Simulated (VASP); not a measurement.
Crystal: BePd.

```
Be Pd
1.0
     2.81164    0.00000    0.00000
     0.00000    2.81164    0.00000
     0.00000    0.00000    2.81164
Be Pd
1 1
Direct
  0.00000 0.00000 0.00000
  0.50000 0.50000 0.50000
```

The cell comes from a database or a generator and needn't be the stable form of this composition.

| Quantity | Value |
| --- | --- |
| Program | VASP 6.6.1 |
| Task | relaxation of cell and atoms |
| Functional | PBE |
| Potentials or basis | VASP PAW PBE potentials, release 64 (Be, Pd) |
| Cutoff | 600 eV |
| k mesh | 6 × 6 × 6 |
| Occupations | gaussian, width 0.1 eV |
| Spin | no spin polarisation |

At the start: pressure 3.5 GPa; volume 11.11 Å³/atom.

Q: Where does the relaxation end?

A: Over 3 steps the energy falls by 2.4 meV/atom and the volume is 11.33 Å³/atom (+2.0 %); space group Pm-3m (No. 221, to 0.05 Å).

The path:
| step | energy change (eV) | largest force (eV/Å) | pressure (GPa) | volume (Å³) |
| --- | --- | --- | --- | --- |
| 1 | 0.0000 | 0.0000 | 3.50 | 22.23 |
| 2 | -0.0019 | 0.0000 | -2.55 | 23.02 |
| 3 | -0.0047 | 0.0000 | -0.01 | 22.67 |

Final structure:
```
CELL_PARAMETERS angstrom
2.83005 0.00000 0.00000
0.00000 2.83005 0.00000
0.00000 0.00000 2.83005
ATOMIC_POSITIONS crystal
Be 0.00000 0.00000 0.00000
Pd 0.50000 0.50000 0.50000
```

Caveat: the k mesh is coarse (spacing up to 0.37 Å⁻¹), so the values aren't converged.

The PBE cell relaxation behind this (2 atoms in its input) took 7.2 s (wall time) on one MPI rank of Intel Xeon 6975P-C (Granite Rapids). The command was `mpirun -np 1 vasp_std > vasp.out`. The host was shared with other jobs.
